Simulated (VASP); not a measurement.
# Li3Bi (Fm-3m) in VASP: single point with HSE06

Aim: the single point of Li3Bi with HSE06.

Everything below comes from runs of VASP 6.6.1. Logs are shortened: lines on timing, memory, paths and dates and some standing lists are left out, and cuts for length are marked.

## (1) The cell of the first run

It takes space group Fm-3m (No. 225, cubic). Conventional cell: a = 6.671 Å, b = 6.671 Å, c = 6.671 Å, α = 90.00°, β = 90.00°, γ = 90.00°. Within 3.8 Å of Li (site symmetry -43m) lie 10 Li at 2.89 to 3.34 Å and 4 Bi at 2.89 Å. Within 3.8 Å of Li (site symmetry m-3m) lie 8 Li at 2.89 Å and 6 Bi at 3.34 Å. Within 3.8 Å of Bi (site symmetry m-3m) lie 14 Li at 2.89 to 3.34 Å.

## (2) Single point, HSE06

POSCAR

```
Li3Bi
1.0
    0.0000000000      3.3355555516      3.3355555516
    3.3355555516      0.0000000000      3.3355555516
    3.3355555516      3.3355555516      0.0000000000
Li Bi
3 1
Direct
    0.7500000000      0.7500000000      0.7500000000
    0.5000000000      0.5000000000      0.5000000000
    0.2500000000      0.2500000000      0.2500000000
    0.0000000000      0.0000000000      0.0000000000
```

INCAR.step1

```
SYSTEM = Li3Bi
  PREC = Accurate
  ENCUT = 520
  EDIFF = 1E-5
  ISMEAR = 0
  SIGMA = 0.02
  LREAL = .False.
  LASPH = .True.
  NELM = 100
  ALGO = Normal
  ISIF = 2
  LWAVE = .True.
  LCHARG = .False.
  NBANDS = 20
  GGA = PE
  LUSENCCL = .False.
```

INCAR.step2

```
SYSTEM = Li3Bi
  PREC = Accurate
  ENCUT = 520
  EDIFF = 1E-6
  ISMEAR = 0
  SIGMA = 0.02
  LREAL = .False.
  LASPH = .True.
  NELM = 100
  ALGO = Normal
  ISIF = 2
  LWAVE = .False.
  LCHARG = .False.
  GGA = PE
  LHFCALC = .True.
  HFSCREEN = 0.2079
  PRECFOCK = Normal
  NBANDS = 20
  ISTART = 1
  LUSENCCL = .False.
```

KPOINTS

```
Automatic mesh
0
Gamma
  4 4 4
  0 0 0
```

Potentials or basis: VASP PAW PBE potentials, release 64 (Li_sv, Bi_d).

Run with:

```bash
cat potpaw_PBE.64/Li_sv/POTCAR potpaw_PBE.64/Bi_d/POTCAR > POTCAR
cp INCAR.step1 INCAR
mpirun -np 1 vasp_std > vasp.out
cp INCAR.step2 INCAR
mpirun -np 1 vasp_std > vasp.out
```

OUTCAR:

```text
SYSTEM = Li3Bi
   PREC = Accurate
   ENCUT = 520
   EDIFF = 1E-6
   ISMEAR = 0
   LREAL = .False.
   LASPH = .True.
   NELM = 100
   ISIF = 2
   GGA = PE
   LHFCALC = .True.
   HFSCREEN = 0.2079
   PRECFOCK = Normal
   ISTART = 1

 ion  position               nearest neighbor table
   1  0.750  0.750  0.750-   4 2.89   4 2.89   4 2.89   4 2.89
   2  0.500  0.500  0.500-
   3  0.250  0.250  0.250-   4 2.89   4 2.89   4 2.89   4 2.89
   4  0.000  0.000  0.000-   1 2.89   1 2.89   1 2.89   3 2.89   3 2.89   3 2.89   3 2.89   1 2.89

  LATTYP: Found a face centered cubic cell.
 ALAT       =     6.6711111032

  Lattice vectors:

 A1 = (   0.0000000000,   3.3355555516,   3.3355555516)
 A2 = (   3.3355555516,   0.0000000000,   3.3355555516)
 A3 = (   3.3355555516,   3.3355555516,   0.0000000000)

Analysis of symmetry for initial positions (statically):
=====================================================================
 Subroutine PRICEL returns:
 Original cell was already a primitive cell.

 Routine SETGRP: Setting up the symmetry group for a
 face centered cubic supercell.

 Subroutine GETGRP returns: Found 48 space group operations
 (whereof 48 operations were pure point group operations)
 out of a pool of 48 trial point group operations.

The static configuration has the point symmetry O_h .

Analysis of symmetry for dynamics (positions and initial velocities):
=====================================================================
 Subroutine PRICEL returns:
 Original cell was already a primitive cell.

 Routine SETGRP: Setting up the symmetry group for a
 face centered cubic supercell.

 Subroutine GETGRP returns: Found 48 space group operations
 (whereof 48 operations were pure point group operations)
 out of a pool of 48 trial point group operations.

The dynamic configuration has the point symmetry O_h .

 Subroutine INISYM returns: Found 48 space group operations
 (whereof 48 operations are pure point group operations),
 and found     1 'primitive' translations

----------------------------------------------------------------------------------------

                                     Primitive cell

  volume of cell :      74.2223

  direct lattice vectors                    reciprocal lattice vectors
     0.000000000  3.335555552  3.335555552    -0.149900067  0.149900067  0.149900067
     3.335555552  0.000000000  3.335555552     0.149900067 -0.149900067  0.149900067
     3.335555552  3.335555552  0.000000000     0.149900067  0.149900067 -0.149900067

  length of vectors
     4.717187899  4.717187899  4.717187899     0.259634532  0.259634532  0.259634532

  position of ions in fractional coordinates (direct lattice)
     0.750000000  0.750000000  0.750000000
     0.500000000  0.500000000  0.500000000
     0.250000000  0.250000000  0.250000000
     0.000000000  0.000000000  0.000000000

  ion indices of the primitive-cell ions
   primitive index   ion index
                 1           1
                 2           2
                 3           3
                 4           4

----------------------------------------------------------------------------------------

 KPOINTS: Automatic mesh

Automatic generation of k-mesh.
 Grid dimensions read from file:
 generate k-points for:    4    4    4

 Generating k-lattice:

  Cartesian coordinates                     Fractional coordinates (reciprocal lattice)
    -0.037475017  0.037475017  0.037475017     0.250000000  0.000000000  0.000000000
     0.037475017 -0.037475017  0.037475017     0.000000000  0.250000000  0.000000000
     0.037475017  0.037475017 -0.037475017     0.000000000  0.000000000  0.250000000

  Length of vectors
     0.064908633  0.064908633  0.064908633

  Shift w.r.t. Gamma in fractional coordinates (k-lattice)
     0.000000000  0.000000000  0.000000000

 Subroutine IBZKPT returns following result:
 ===========================================

 Found      8 irreducible k-points:

 Following reciprocal coordinates:
            Coordinates               Weight
  0.000000  0.000000  0.000000      1.000000
  0.250000  0.000000  0.000000      8.000000
  0.500000  0.000000  0.000000      4.000000
  0.250000  0.250000  0.000000      6.000000
  0.500000  0.250000  0.000000     24.000000
 -0.250000  0.250000  0.000000     12.000000
  0.500000  0.500000  0.000000      3.000000
 -0.250000  0.500000  0.250000      6.000000
   k-points           NKPTS =      8   k-points in BZ     NKDIM =     64   number of bands    NBANDS=     20
   number of dos      NEDOS =    301   number of ions     NIONS =      4
   total plane-waves  NPLWV =  46656
   dimension x,y,z NGX =    36 NGY =   36 NGZ =   36
   dimension x,y,z NGXF=    72 NGYF=   72 NGZF=   72
   ions per type =               3   1
   NGX,Y,Z   is equivalent  to a cutoff of  12.69, 12.69, 12.69 a.u.
   NGXF,Y,Z  is equivalent  to a cutoff of  25.37, 25.37, 25.37 a.u.
 SYSTEM =  Li3Bi
   PREC   = accura    normal or accurate (medium, high low for compatibility)
   ISTART =      1    job   : 0-new  1-cont  2-samecut
   ICHARG =      0    charge: 1-file 2-atom 10-const
   ISPIN  =      1    spin polarized calculation?
   LNONCOLLINEAR =      F non collinear calculations
   LSORBIT =      F    spin-orbit coupling
   LASPH  =      T    aspherical Exc in radial PAW
   ENCUT  =  520.0 eV  38.22 Ry    6.18 a.u.   8.77  8.77  8.77*2*pi/ulx,y,z
   NELM   =    100;   NELMIN=  2; NELMDL=  0     # of ELM steps
   EDIFF  = 0.1E-05   stopping-criterion for ELM
   LREAL  =      F    real-space projection
   EDIFFG = 0.1E-04   stopping-criterion for IOM
   NSW    =      0    number of steps for IOM
   IBRION =     -1    ionic relax: 0-MD 1-quasi-New 2-CG
   NFREE  =      0    steps in history (QN), initial steepest desc. (CG)
   ISIF   =      2    stress and relaxation
   ISYM   =      3    0-nonsym 1-usesym 2-fastsym
   POTIM  = 0.5000    time-step for ionic-motion
   TEBEG  =    0.0;   TEEND  =   0.0 temperature during run
   PSTRESS=    0.0 pullay stress
   NELECT =      24.0000    total number of electrons
   NUPDOWN=      -1.0000    fix difference up-down
   EMIN   =  10.00;   EMAX   =-10.00  energy-range for DOS
   EFERMI =   0.00;   METHOD = LEGACY
   ISMEAR =     0;   SIGMA  =   0.02  broadening in eV -4-tet -1-fermi 0-gaus
   EFERMI_NEDOS =   21; number of points for ismear=-14 and -15
   IALGO  =     38    algorithm
   IMIX   =      1    mixing-type and parameters
     AMIX     =   0.40;   BMIX     =  1.00
     AMIX_MAG =   1.60;   BMIX_MAG =  1.00
  volume/ion in A,a.u.               =      18.56       125.22
  Fermi-wavevector in a.u.,A,eV,Ry     =   1.123657  2.123404 17.178783  1.262605
  Thomas-Fermi vector in A             =   2.260324
   LORBIT       =      0    0 simple, 1 ext, 2 COOP (PROOUT), +10 PAW based schemes
   GGA     = PE    functional components
   LHFCALC =     T    Hartree Fock is set to
   PRECFOCK=normal    Normal, Fast or Accurate (Low or Medium for compatibility)
   ENCUT4O =  -1.0   cutoff for four orbital integrals eV
   NKREDX  =     1    reduce k-point grid by
   NKREDY  =     1    reduce k-point grid by
   NKREDZ  =     1    reduce k-point grid by
   AEXX    =    0.2500 exact exchange contribution
   HFSCREEN=    0.2079 screening length (either q_TF or 0.3 A-1)
   HFSCREENC=   0.2079 screening length for correlation (either q_TF or 0.3 A-1)
   ENCUTFOCK=  -1.0 apply spherical cutoff to Coloumb kernel
   IVDW    =     0    specifies the selected vdW correction
   LEPSILON=     F    determine dielectric tensor
   LRPA    =     F    only Hartree local field effects (RPA)
 non-spin polarized calculation
 Gauss-broadening in eV      SIGMA  =   0.02
  energy-cutoff  :      520.00
  volume of cell :       74.22
 maximum number of plane-waves:      2012
  NGX = 28; NGY = 28; NGZ = 28

 number of electron      24.0000039 magnetization

 Free energy of the ion-electron system (eV)
  ---------------------------------------------------
  ext. energy  EPLUGINS =         0.00000000
  ---------------------------------------------------
  free energy    TOTEN  =       -12.95108763 eV

  energy without entropy =      -12.95108763  energy(sigma->0) =      -12.95108763

 E-fermi :   4.0765     XC(G=0):  -7.3512

 val. band max:        3.9656112323   @ k =   0.0000   0.0000   0.0000
 cond. band min:       4.7941951787   @ k =   0.5000   0.5000   0.0000
 fundamental gap:      0.8285839464
 Fermi energy:         4.0765471155

 k-point     1 :       0.0000    0.0000    0.0000
  band No.  band energies     occupation
      1     -46.7176      2.00000
      2     -45.8329      2.00000
      3     -45.8241      2.00000
      4     -19.6936      2.00000
      5     -19.6936      2.00000
      6     -19.6936      2.00000
[... 12 lines left out ...]
     19       9.3175      0.00000
     20      11.9510      0.00000

 k-point     2 :       0.2500    0.0000    0.0000
  band No.  band energies     occupation
      1     -46.7175      2.00000
      2     -45.8316      2.00000
      3     -45.8255      2.00000
      4     -19.6912      2.00000
      5     -19.6912      2.00000
      6     -19.6911      2.00000
[... 12 lines left out ...]
     19      10.7985      0.00000
     20      13.8979      0.00000

 k-point     3 :       0.5000    0.0000    0.0000
  band No.  band energies     occupation
      1     -46.7174      2.00000
      2     -45.8286      2.00000
      3     -45.8285      2.00000
      4     -19.6893      2.00000
      5     -19.6893      2.00000
      6     -19.6886      2.00000
[... 12 lines left out ...]
     19      13.2586      0.00000
     20      13.2586      0.00000

 k-point     4 :       0.2500    0.2500    0.0000
  band No.  band energies     occupation
      1     -46.7174      2.00000
      2     -45.8314      2.00000
      3     -45.8256      2.00000
      4     -19.6936      2.00000
      5     -19.6883      2.00000
      6     -19.6883      2.00000
[... 12 lines left out ...]
     19      11.4140      0.00000
     20      12.7233      0.00000

 k-point     5 :       0.5000    0.2500    0.0000
  band No.  band energies     occupation
      1     -46.7173      2.00000
      2     -45.8296      2.00000
      3     -45.8274      2.00000
      4     -19.6910      2.00000
      5     -19.6858      2.00000
      6     -19.6858      2.00000
[... 12 lines left out ...]
     19      13.4792      0.00000
     20      14.1189      0.00000

 k-point     6 :      -0.2500    0.2500    0.0000
  band No.  band energies     occupation
      1     -46.7173      2.00000
      2     -45.8300      2.00000
      3     -45.8271      2.00000
      4     -19.6891      2.00000
      5     -19.6884      2.00000
      6     -19.6881      2.00000
[... 12 lines left out ...]
     19      12.5978      0.00000
     20      14.1595      0.00000

 k-point     7 :       0.5000    0.5000    0.0000
  band No.  band energies     occupation
      1     -46.7172      2.00000
      2     -45.8302      2.00000
      3     -45.8269      2.00000
      4     -19.6935      2.00000
      5     -19.6829      2.00000
      6     -19.6829      2.00000
[... 12 lines left out ...]
     19      13.6913      0.00000
     20      14.4127      0.00000

 k-point     8 :      -0.2500    0.5000    0.2500
  band No.  band energies     occupation
      1     -46.7172      2.00000
      2     -45.8285      2.00000
      3     -45.8285      2.00000
      4     -19.6882      2.00000
      5     -19.6882      2.00000
      6     -19.6829      2.00000
[... 12 lines left out ...]
     19      13.9340      0.00000
     20      13.9503      0.00000

------------------------ aborting loop because EDIFF is reached ----------------------------------------

  FORCE on cell =-STRESS in cart. coord.  units (eV):
  Direction    XX          YY          ZZ          XY          YZ          ZX
  --------------------------------------------------------------------------------------
  -------------------------------------------------------------------------------------
  Total       -0.0344200     -0.0344200     -0.0344200      0.0000000      0.0000000     -0.0000000
  in kB       -0.7429970     -0.7429970     -0.7429970      0.0000000      0.0000000     -0.0000000
  external PRESSURE =      -0.7429970 kB  Pullay stress =       0.0000000 kB

 VOLUME and BASIS-vectors are now :
 -----------------------------------------------------------------------------
  energy-cutoff  :      520.00
  volume of cell :       74.22
      direct lattice vectors                 reciprocal lattice vectors
     0.000000000  3.335555552  3.335555552    -0.149900067  0.149900067  0.149900067
     3.335555552  0.000000000  3.335555552     0.149900067 -0.149900067  0.149900067
     3.335555552  3.335555552  0.000000000     0.149900067  0.149900067 -0.149900067

 POSITION                                       TOTAL-FORCE (eV/Angst)
 -----------------------------------------------------------------------------------
      5.00333      5.00333      5.00333         0.000000     -0.000000      0.000000
      3.33556      3.33556      3.33556        -0.000000      0.000000      0.000000
      1.66778      1.66778      1.66778        -0.000000      0.000000     -0.000000
      0.00000      0.00000      0.00000        -0.000000      0.000000      0.000000
 -----------------------------------------------------------------------------------
    total drift:                               -0.000003     -0.000003     -0.000005

  FREE ENERGIE OF THE ION-ELECTRON SYSTEM (eV)
  ---------------------------------------------------
  free  energy   TOTEN  =       -12.9510876253 eV

  energy  without entropy=      -12.9510876253  energy(sigma->0) =      -12.95108763
```

Run time: 13 min. Hardware: 1 × NVIDIA H100 80GB with 1 thread of AMD EPYC 7R13 (Zen 3), shared host; peak memory 1.3 GiB.

Results:

- Free energy: -12.9511 eV
- Band gap on the k mesh: 0.83 eV (least direct gap 1.65 eV)

Caveat: the cutoff is under 1.25 times the usual one of these potentials, so pressure, stress and relaxed cells hold a basis-set (Pulay) error; the PAW data sets were made with another functional, which shifts forces and pressure a little; spin-orbit coupling is left out, which moves the levels of the heavy elements. A k mesh can miss the band edges.
